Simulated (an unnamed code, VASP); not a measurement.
# Cross-check of SrGeO3 between VASP and the unnamed code

One calculation is typed for both programs; each brings its own data sets and cutoff. How far apart do they land? The cell comes out of the VASP series on this material, whose earlier steps may have relaxed, scaled or displaced it; both programs get it as it stands.

Calculated with the unnamed code; plane waves, with VASP 6.6.1 beside it; relaxation of cell and atoms at LDA.

## (1) The structure

Symmetry: Pm-3m, No. 221, cubic system. The conventional cell has a = 3.773 Å, b = 3.773 Å, c = 3.773 Å, α = 90.00°, β = 90.00°, γ = 90.00°. Sr has 12 O at 2.67 Å nearest. Ge has 6 O at 1.89 Å nearest. O has 2 Ge at 1.89 Å and 4 Sr at 2.67 Å nearest. Farther neighbours and most contacts between anions are not listed.

## (2) VASP: relaxation of cell and atoms, LDA

The relaxed volume is the usual yardstick between codes: its relative difference is about their pressure difference at one cell divided by the bulk modulus.

Lines of VASP's logs that name or quote its potential files are left out.

Contents of INCAR:

```
SYSTEM = SrGeO3
PREC = Accurate
ENCUT = 520
EDIFF = 1E-06
NELM = 100
ISMEAR = 0
SIGMA = 0.03
LREAL = .FALSE.
ALGO = Normal
GGA = CA
NBANDS = 27
LORBIT = 11
LWAVE = .FALSE.
LCHARG = .FALSE.
KPAR = 4
IBRION = 2
NSW = 50
ISIF = 3
EDIFFG = -0.004
```

Contents of POSCAR:

```
SrGeO3
1.0
    3.7730901413      0.0000000000      0.0000000000
    0.0000000000      3.7730901413      0.0000000000
    0.0000000000      0.0000000000      3.7730901413
Sr Ge O
1 1 3
Direct
    0.0000000000      0.0000000000      0.0000000000
    0.5000000000      0.5000000000      0.5000000000
    0.0000000000      0.5000000000      0.5000000000
    0.5000000000      0.0000000000      0.5000000000
    0.5000000000      0.5000000000      0.0000000000
```

Contents of KPOINTS:

```
Automatic mesh
0
Gamma
6 6 6
0 0 0
```

Potentials, in the order of the species: Sr_sv, Ge_d and O (LDA family, release 64).

Launch:

```
$ mpirun -np 4 vasp_std
```

Numbers of over 12 decimals in the logs are rounded to 6 here.

What it wrote:

```text
[banner, memory and clock lines left out]
running    4 mpi-ranks, on    1 nodes
 distrk:  each k-point on    1 cores,    4 groups
 distr:  one band on    1 cores,    1 groups

 POSCAR found type information on POSCAR SrGeO
 POSCAR found :  3 types and       5 ions
 LDA part: xc-table for (Slater(with rela. corr.)+CA(PZ))
 , standard interpolation
 POSCAR, INCAR and KPOINTS ok, starting setup
 FFT: planning ... GRIDC
 FFT: planning ... GRID_SOFT
 FFT: planning ... GRID
 WAVECAR not read
 entering main loop
       N       E                     dE             d eps       ncg     rms          rms(c)
DAV:   1     0.399344704417E+03    0.39934E+03   -0.22758E+04  1399   0.330E+03
DAV:   2     0.961315979718E+01   -0.38973E+03   -0.37359E+03  1255   0.800E+02
DAV:   3    -0.383808479336E+02   -0.47994E+02   -0.47573E+02  1239   0.164E+02
DAV:   4    -0.404193296222E+02   -0.20385E+01   -0.20333E+01  1455   0.349E+01
DAV:   5    -0.405048962944E+02   -0.85567E-01   -0.85501E-01  1608   0.645E+00    0.213E+01
DAV:   6    -0.362786599206E+02    0.42262E+01   -0.18364E+01  1467   0.654E+01    0.177E+01
DAV:   7    -0.362084253674E+02    0.70235E-01   -0.10845E+00  1362   0.641E+00    0.945E+00
DAV:   8    -0.361395648649E+02    0.68861E-01   -0.19754E-01  1423   0.377E+00    0.907E-01
DAV:   9    -0.361330843080E+02    0.64806E-02   -0.33988E-02  1725   0.189E+00    0.254E-01
DAV:  10    -0.361331490421E+02   -0.64734E-04   -0.18901E-03  1473   0.324E-01    0.102E-01
DAV:  11    -0.361331667257E+02   -0.17684E-04   -0.28580E-04  1695   0.153E-01    0.409E-02
DAV:  12    -0.361331480994E+02    0.18626E-04   -0.11859E-04  1636   0.100E-01    0.724E-03
DAV:  13    -0.361331483552E+02   -0.25574E-06   -0.38042E-06  1311   0.127E-02
   1 F= -.36133148E+02 E0= -.36133148E+02  d E =-.361331E+02
 curvature:   0.00 expect dE= 0.000E+00 dE for cont linesearch  0.000E+00
 trial: gam= 0.00000 g(F)=  0.000E+00 g(S)=  0.163E-04 ort = 0.000E+00 (trialstep = 0.100E+01)
 search vector abs. value=  0.163E-04
 bond charge predicted
       N       E                     dE             d eps       ncg     rms          rms(c)
DAV:   1    -0.361332920419E+02   -0.14394E-03   -0.29215E-03  1561   0.771E-01    0.990E-02
DAV:   2    -0.361331796339E+02    0.11241E-03   -0.34094E-04  1508   0.188E-01    0.318E-02
DAV:   3    -0.361331558663E+02    0.23768E-04   -0.31953E-05  1554   0.115E-01    0.179E-02
DAV:   4    -0.361331519453E+02    0.39210E-05   -0.10098E-05  1815   0.383E-02    0.128E-02
DAV:   5    -0.361331517100E+02    0.23530E-06   -0.66549E-07   832   0.106E-02
   2 F= -.36133152E+02 E0= -.36133152E+02  d E =-.335482E-05
 trial-energy change:   -0.000003  1 .order   -0.000004   -0.000016    0.000008
 step:   0.6759(harm=  0.6759)  dis= 0.00000  next Energy=   -36.133154 (dE=-0.551E-05)
 reached required accuracy - stopping structural energy minimisation
```

Parts of OUTCAR (step 2):

```text
ion  position               nearest neighbor table
   1  0.000  0.000  0.000-   3 2.67   4 2.67   5 2.67   3 2.67   4 2.67   3 2.67   5 2.67   3 2.67
                             4 2.67   5 2.67   4 2.67   5 2.67   2 3.27   2 3.27   2 3.27   2 3.27
   2  0.500  0.500  0.500-   3 1.89   4 1.89   5 1.89   5 1.89   4 1.89   3 1.89   1 3.27   1 3.27
                             1 3.27   1 3.27   1 3.27   1 3.27   1 3.27   1 3.27
   3  0.000  0.500  0.500-   2 1.89   2 1.89   1 2.67   1 2.67   1 2.67   1 2.67
   4  0.500  0.000  0.500-   2 1.89   2 1.89   1 2.67   1 2.67   1 2.67   1 2.67
   5  0.500  0.500  0.000-   2 1.89   2 1.89   1 2.67   1 2.67   1 2.67   1 2.67

  LATTYP: Found a simple cubic cell.
 ALAT       =     3.7730901413

 Subroutine GETGRP returns: Found 48 space group operations
 (whereof 48 operations were pure point group operations)

The static configuration has the point symmetry O_h .

 Found     20 irreducible k-points:

   k-points           NKPTS =     20   k-points in BZ     NKDIM =     20   number of bands    NBANDS=     27

   dimension x,y,z NGX =    28 NGY =   28 NGZ =   28
   dimension x,y,z NGXF=    56 NGYF=   56 NGZF=   56

   ENCUT  =  520.0 eV  38.22 Ry    6.18 a.u.   7.02  7.02  7.02*2*pi/ulx,y,z

   NELECT =      42.0000    total number of electrons

 k-points in reciprocal lattice and weights: Automatic mesh
   0.00000000  0.00000000  0.00000000       0.005
   0.16666667  0.00000000  0.00000000       0.028
   0.33333333  0.00000000  0.00000000       0.028
   0.50000000  0.00000000  0.00000000       0.014
   0.16666667  0.16666667  0.00000000       0.056
   0.33333333  0.16666667  0.00000000       0.111
   0.50000000  0.16666667  0.00000000       0.056
   0.33333333  0.33333333  0.00000000       0.056
   0.50000000  0.33333333  0.00000000       0.056
[...]
0.50000000  0.50000000  0.33333333       0.028
   0.50000000  0.50000000  0.50000000       0.005

 average (electrostatic) potential at core
       1 -33.1133       2 -74.9960       3 -70.1572       4 -70.1572       5 -70.1572

 E-fermi :   4.8134

 k-point     1 :       0.0000    0.0000    0.0000
  band No.  band energies     occupation
    ...
     17       3.2459      2.00000
     18       3.2459      2.00000
     19       3.8217      2.00000
     20       3.8217      2.00000
     21       3.8217      2.00000
     22       5.0856      0.00000
     23      10.0318      0.00000
     24      10.0318      0.00000
     25      11.8896      0.00000
     26      12.2416      0.00000
    ...

 k-point     2 :       0.1667    0.0000    0.0000
  band No.  band energies     occupation
    ...
     17       3.0422      2.00000
     18       3.0891      2.00000
     19       3.0891      2.00000
     20       3.6832      2.00000
     21       3.6832      2.00000
     22       6.2464      0.00000
     23      10.5438      0.00000
     24      10.5925      0.00000
     25      12.3990      0.00000
     26      12.5404      0.00000
    ...

 k-point     3 :       0.3333    0.0000    0.0000
  band No.  band energies     occupation
    ...
     17       2.4667      2.00000
     18       2.8750      2.00000
     19       2.8750      2.00000
     20       3.3612      2.00000
     21       3.3612      2.00000
     22       8.2970      0.00000
     23      11.7020      0.00000
     24      11.7640      0.00000
     25      12.7712      0.00000
     26      13.9866      0.00000
    ...

  Total        0.0113796      0.0113796      0.0113796      0.0000000     -0.0000000      0.0000000
  in kB        0.3396614      0.3396614      0.3396614      0.0000000     -0.0000000      0.0000000
  external PRESSURE =       0.3396614 kB  Pullay stress =       0.0000000 kB

  energy-cutoff  :      520.00
  volume of cell :       53.68
      direct lattice vectors                 reciprocal lattice vectors
     3.772226170 -0.000000000 -0.000000000     0.265095452  0.000000000 -0.000000000
    -0.000000000  3.772226170 -0.000000000     0.000000000  0.265095452 -0.000000000
     0.000000000  0.000000000  3.772226170     0.000000000  0.000000000  0.265095452

 POSITION                                       TOTAL-FORCE (eV/Angst)
 -----------------------------------------------------------------------------------
      0.00000      0.00000      0.00000         0.000000     -0.000000     -0.000000
      1.88611      1.88611      1.88611        -0.000000     -0.000000      0.000000
      0.00000      1.88611      1.88611        -0.000000     -0.000000      0.000000
      1.88611      0.00000      1.88611         0.000000      0.000000     -0.000000
      1.88611      1.88611     -0.00000        -0.000000     -0.000000     -0.000000
 -----------------------------------------------------------------------------------
    total drift:                                0.000000      0.000000      0.000000

  FREE ENERGIE OF THE ION-ELECTRON SYSTEM (eV)
  ---------------------------------------------------
  free  energy   TOTEN  =       -36.1331517100 eV

  energy  without entropy=      -36.1331517100  energy(sigma->0) =      -36.13315171

 reached required accuracy - stopping structural energy minimisation

 total charge
# of ion       s       p       d       tot
------------------------------------------
    1        2.003   5.809   0.258   8.070
    2        0.900   1.155  10.478  12.533
    3        1.542   3.532   0.000   5.074
    4        1.542   3.532   0.000   5.074
    5        1.542   3.532   0.000   5.074
--------------------------------------------------
tot          7.529  17.560  10.735  35.824

[... 3 further parts left out ...]
```

CONTCAR:

```
SrGeO3
   1.00000000000000
     3.7722261701102906   -0.0000000000000000   -0.0000000000000000
    -0.0000000000000000    3.7722261701102906   -0.0000000000000000
     0.0000000000000000    0.0000000000000000    3.7722261701102906
  Sr              Ge              O
     1     1     3
Direct
     0.0000000000000000    0.0000000000000000    0.0000000000000000
     0.5000000000000000    0.5000000000000000    0.5000000000000000
     0.0000000000000000    0.5000000000000000    0.5000000000000000
     0.5000000000000000    0.0000000000000000    0.5000000000000000
     0.5000000000000000    0.5000000000000000    0.0000000000000000
```

## (3) the unnamed code: relaxation of cell and atoms, LDA

The unnamed code runs on its default PAW (the set named soft_2) files.

The same cell, functional (in two slightly different forms), mesh and smearing now go to the unnamed code, which takes its cutoff from its data sets.

Contents of input.yaml:

```yaml
crystal:
  lattice:
    - [3.7730901413, 0.0, 0.0]
    - [0.0, 3.7730901413, 0.0]
    - [0.0, 0.0, 3.7730901413]
  atoms:
    - { symbol: Sr, position: [0.0, 0.0, 0.0] }
    - { symbol: Ge, position: [0.5, 0.5, 0.5] }
    - { symbol: O, position: [0.0, 0.5, 0.5] }
    - { symbol: O, position: [0.5, 0.0, 0.5] }
    - { symbol: O, position: [0.5, 0.5, 0.0] }
hamiltonian:
  xc: lda
  pseudopotentials: { kind: paw }
kpoints:
  mp_grid: { grid: [6, 6, 6] }
scf:
  occupations: { method: gaussian, width: 0.03 }
relax:
  f_tol: 0.01
  max_steps: 60
  cell: { stress_tol: 0.05 }
output:
  forces: true
  stress: true
```

Launch:

```
$ dft run input.yaml --threads 4 --pin off --max-ram 9216MiB --backend cpu --events-out ev --progress --plain --runs-dir out
```

What it wrote:

```text
Engine: dft, x86_64-unknown-linux-gnu
Pseudopotentials: kind: paw
Pseudopotential: Sr, paw, valence charge 10, recommended cutoff 420 eV (normal), Sr.paw
Pseudopotential: Ge, paw, valence charge 14, recommended cutoff 420 eV (normal), Ge.paw
Pseudopotential: O, paw, valence charge 6, recommended cutoff 420 eV (normal), O.paw
Functional definition: SPW92
  exchange = slater_x
  correlation = pw_c
Crystal: 5 atoms, lattice volume = 53.715 Å³
Basis set: ecut = 420 eV, 1021 PW (Γ)
Bands: 26, of which v1, the nominal top of the filled ones, is band 21 counted from 1 (20 counted from 0)
Symmetry: 48 space group operations
Space group: Pm-3m (ITA 221), of the structure as read, at distance tolerance 3.8e-5 Å
k-points: 20 of 216
Non-local potential: Sr, projectors of the file, l = 0: 3, l = 1: 2, l = 2: 2
Non-local potential: Ge, projectors of the file, l = 0: 2, l = 1: 2, l = 2: 3, l = 3: 1
Non-local potential: O, projectors of the file, l = 0: 2, l = 1: 2, l = 2: 1
PAW form: soft (Blöchl's): semilocal exchange-correlation on the pseudo side does not see the compensation charge
PAW frozen core: Sr, regenerated for the run's functional, and the local potential with it (the file was generated under x = pbe(κ = 0.804, μ = 0.219515), c = pbe(β = 0.066725))
PAW frozen core: Ge, regenerated for the run's functional, and the local potential with it (the file was generated under x = pbe(κ = 0.804, μ = 0.219515), c = pbe(β = 0.066725))
PAW frozen core: O, regenerated for the run's functional, and the local potential with it (the file was generated under x = pbe(κ = 0.804, μ = 0.219515), c = pbe(β = 0.066725))
PAW one-centre angular grid: Sr, 110 points (default); XC on 64 Gauss nodes
PAW one-centre angular grid: Ge, 590 points (default); XC on 64 Gauss nodes
PAW one-centre angular grid: O, 110 points (default); XC on 64 Gauss nodes
Initial density: superposition of atomic densities (neutral atoms: chi_scale 0, normalization atom), corrected by the library's trained network
Initial wavefunctions: pseudopotential atomic-orbital guess
Functional: x = slater, c = lda
SCF iter   1: F=—  HF=-9330.181226 eV  |F-HF|=—  |Δ(HF+E_count)|=         —  Δρ=1.57e-2  dr2=1.09e-1  ethr=1.77e-3  ⟨swp⟩=6.9  Hψ=2759  notcnv=0
preconditioner: auto → Resta (q_TF=auto, 2.619 Å⁻¹)  ε∞=3.5  [insulator: Δε(μ)=0.253 eV  Ē_g=20.743 eV  σ=0.030 eV  W_gap=1.00  n_scr=18 (ndim 8)  ℏωp=32.8 eV  f_vac=0.000  D(μ)=0.00/eV (n_scr^D=0)  ε∞_Penn≈3.5]
SCF iter   2: F=—  HF=-9330.147736 eV  |F-HF|=—  |Δ(HF+E_count)|=   3.35e-2  Δρ=3.74e-3  dr2=3.14e-3  ethr=2.59e-4  ⟨swp⟩=2.0  Hψ=931  notcnv=0  defer=18
SCF iter   3: F=—  HF=-9330.146831 eV  |F-HF|=—  |Δ(HF+E_count)|=   9.05e-4  Δρ=1.80e-3  dr2=8.68e-4  ethr=7.47e-6  ⟨swp⟩=1.9  Hψ=734  notcnv=0  defer=19
SCF iter   4: F=—  HF=-9330.146596 eV  |F-HF|=—  |Δ(HF+E_count)|=   2.35e-4  Δρ=2.92e-4  dr2=2.60e-5  ethr=2.07e-6  ⟨swp⟩=2.8  Hψ=904  notcnv=0  defer=19
SCF iter   5: F=—  HF=-9330.146576 eV  |F-HF|=—  |Δ(HF+E_count)|=   1.99e-5  Δρ=8.49e-5  dr2=3.01e-6  ethr=6.19e-8  ⟨swp⟩=2.0  Hψ=840  notcnv=0  defer=19
SCF iter   6: F=—  HF=-9330.146576 eV  |F-HF|=—  |Δ(HF+E_count)|=   2.03e-7  Δρ=2.13e-5  dr2=1.60e-7  ethr=7.16e-9  ⟨swp⟩=2.6  Hψ=923  notcnv=0  defer=19
SCF iter   7: F=-9330.146576 eV  HF=-9330.146576 eV  |F-HF|=3.97e-9  |Δ(HF+E_count)|=   3.76e-8  Δρ=3.77e-6  dr2=5.41e-9  ethr=2.38e-10  ⟨swp⟩=5.0  Hψ=1871  notcnv=0
SCF 1 converged in 7 iterations: F = -9330.146576 eV  dr2 = 5.41e-9
  greatest PAW one-centre occupation: 0.999 electrons in one spin orbital (limit 2), on the Ge atom at site 1 (counted from 0), in its partial waves of l = 2
relax step   1: F+E_penalty+E_count = -9330.14657613 eV  Δ(F+E_penalty+E_count) = +0.000e0 eV  max|allowed force component| = 2.026e-28 eV/Å  Δτ_max = 0.0000 Å  P = -1.522 GPa  Ω = 53.715 Å³  (7 SCF iters, dr2 threshold 1.00e-7 eV, accepted)
[...]
relax step   2: F+E_penalty+E_count = -9330.15006612 eV  Δ(F+E_penalty+E_count) = -3.490e-3 eV  max|allowed force component| = 3.298e-30 eV/Å  Δτ_max = 0.0000 Å  P = -0.395 GPa  Ω = 53.418 Å³  energy of the carried Pulay correction = +1.709e-3 eV  (4 SCF iters, dr2 threshold 5.00e-7 eV, accepted)
[...]
relax step   3: F+E_penalty+E_count = -9330.15079033 eV  Δ(F+E_penalty+E_count) = -7.242e-4 eV  max|allowed force component| = 6.732e-29 eV/Å  Δτ_max = 0.0000 Å  P = +0.005 GPa  Ω = 53.314 Å³  energy of the carried Pulay correction = +2.307e-3 eV  (4 SCF iters, dr2 threshold 3.91e-7 eV, accepted)
[...]
relax step   4: F+E_penalty+E_count = -9330.14818779 eV  Δ(F+E_penalty+E_count) = +2.603e-3 eV  max|allowed force component| = 6.185e-29 eV/Å  Δτ_max = 0.0000 Å  P = -0.060 GPa  Ω = 53.314 Å³  stress off target by 6.00e-2 GPa  SCF on the basis re-selected at this cell (its energy is not comparable with the rows above)  (5 SCF iters)
[...]
relax step   5: F+E_penalty+E_count = -9330.14828120 eV  Δ(F+E_penalty+E_count) = -9.340e-5 eV  max|allowed force component| = 3.514e-30 eV/Å  Δτ_max = 0.0000 Å  P = -0.001 GPa  Ω = 53.299 Å³  energy of the carried Pulay correction = +9.046e-5 eV  (4 SCF iters, dr2 threshold 9.00e-9 eV, accepted)
[...]
relax step   6: F+E_penalty+E_count = -9330.14828120 eV  Δ(F+E_penalty+E_count) = -6.476e-10 eV  max|allowed force component| = 1.173e-29 eV/Å  Δτ_max = 0.0000 Å  P = -0.002 GPa  Ω = 53.299 Å³  stress off target by 2.15e-3 GPa  SCF on the basis re-selected at this cell (its energy is not comparable with the rows above)  (5 SCF iters)
basis re-selected at this cell: Δ(F+E_penalty+E_count) = -6.476e-10 eV, ΔP = -0.001 GPa vs the last step (what re-selecting the basis moved, of the pressure what is left beyond the Pulay correction that the steps carried, after the strain that the cell walked since its last selection, with what the two solves' SCF thresholds leave and, on support functions, any second-order correction that the steps lacked; it is no  [...]
SCF converged after 5 iterations
Free energy (F): -9330.148281 eV
Harris-Foulkes:  -9330.148281 eV  (|F-HF|=1.82e-11)
Internal energy: -9330.148281 eV  (E = F + TS)
E sigma→0 (E₀):  -9330.148281 eV
Fermi energy:    11.232785 eV
--- Per-component energies (eV) ---
  E_band       = -91.864965
  E_kinetic    = 891.601423
  E_local      = -3620.688698  (includes V_loc(G=0)·N_el)
  E_nonlocal   = 785.978218
  E_hartree    = 1424.238637
  E_xc         = -467.689609
  E_vxc        = -511.595126  (∫ρ·V_xc dr)
  E_paw        = -4989.096951  (= ΣΔE_a)
  E_vpaw       = -485.645469  (= ΣTr[D̂ρ^β])
  E_aug_tail   = 0.007567  (compensation charges beyond the density's cutoff)
  E_ewald      = -3356.992095
  E_core_change = 2.493226  (= ΣΔE_core)
  E_smearing   = -0.000000  (= −TS)
  E_closure    = -0.000000  (closes the sum)
  Σ components = -9330.148281   (vs F -9330.148281, Δ=0.00e0)
--- Forces (eV/Å), atoms counted from 1 ---
  atom   1  Sr    -0.00000000     0.00000000    -0.00000000
  atom   2  Ge    -0.00000000     0.00000000     0.00000000
  atom   3  O     -0.00000000    -0.00000000    -0.00000000
  atom   4  O     -0.00000000     0.00000000     0.00000000
  atom   5  O      0.00000000     0.00000000     0.00000000
  max |Σ_I F_I| component: 2.02e-29 eV/Å
--- Stress (GPa, compression-positive) ---
       -0.002150      -0.000000       0.000000
       -0.000000      -0.002150       0.000000
        0.000000       0.000000      -0.002150
  P = ⅓ Tr σ = -0.0021 GPa (-0.021 kbar)
--- Relaxed structure (4 steps of the walk, 4 accepted, 2 SCFs on fresh bases) ---
  F+E_penalty+E_count = -9330.14828120 eV   max|allowed force component| = 1.173e-29 eV/Å   (the final SCF, on the basis selected at the relaxed cell)
  cell:  # Å, volume = 53.2988 Å³
    - [3.763332, 0, 0]
    - [0, 3.763332, 0]
    - [0, 0, 3.763332]
  atoms:
    - { symbol: Sr, position: [0, 0, 0] }
    - { symbol: Ge, position: [0.5, 0.5, 0.5] }
    - { symbol: O, position: [0, 0.5, 0.5] }
    - { symbol: O, position: [0.5, 0, 0.5] }
    - { symbol: O, position: [0.5, 0.5, 0] }
```

The job ended after 1.8 s (4 threads of AMD EPYC 9R14 (Zen 4), shared host; peak memory 0.42 GiB).

## (4) Differences

Known differences besides the PAW data sets themselves: the two LDA forms differ slightly; both relaxations stop at a tolerance, which leaves soft axes loose, and VASP keeps its plane-wave basis; the cutoff is 420 eV in the unnamed code and 520 eV in VASP; the unnamed code makes its cores anew for this functional, VASP keeps those of its LDA data sets; the unnamed code adds a Pulay correction to the stress that steers its cell, VASP none. Total energies have different zeros and are not compared.

Both answers:

| quantity | unnamed code | VASP | difference |
| --- | --- | --- | --- |
| volume (Å³) | 53.30 | 53.68 | -0.71 % |
| edge a after relaxation, in the typed setting (Å) | 3.763 | 3.772 | -0.24 % |

The walks stopped with 0.00 GPa left in the unnamed code and 0.03 GPa in VASP; each walk ends within a tolerance, so the volume difference is uncertain by about these residues over the bulk modulus, most in soft cells.

## (5) What came out

- difference in volume (relaxation of cell and atoms, LDA): -0.71 %

The difference in volume is -0.71 % (relaxation of cell and atoms, LDA), within the 1.2 % picked in this series as the mark of a large difference, as far as the stopping tolerances let one tell. How closely two codes agree says nothing of how well the functional describes the real material.

[Lines on the potential files, build, host, timing and source positions are cut from VASP's logs without a mark.]

[Logs are printed without paths, hosts, clocks, repeated set-up lines and the standing remarks that a program may print on its own settings, such as how far it seeks lower states.]

[Hosts, paths, dates, database ids (printed as entryN), source tags and the programs' standing remarks are cut or masked in the printed files.]
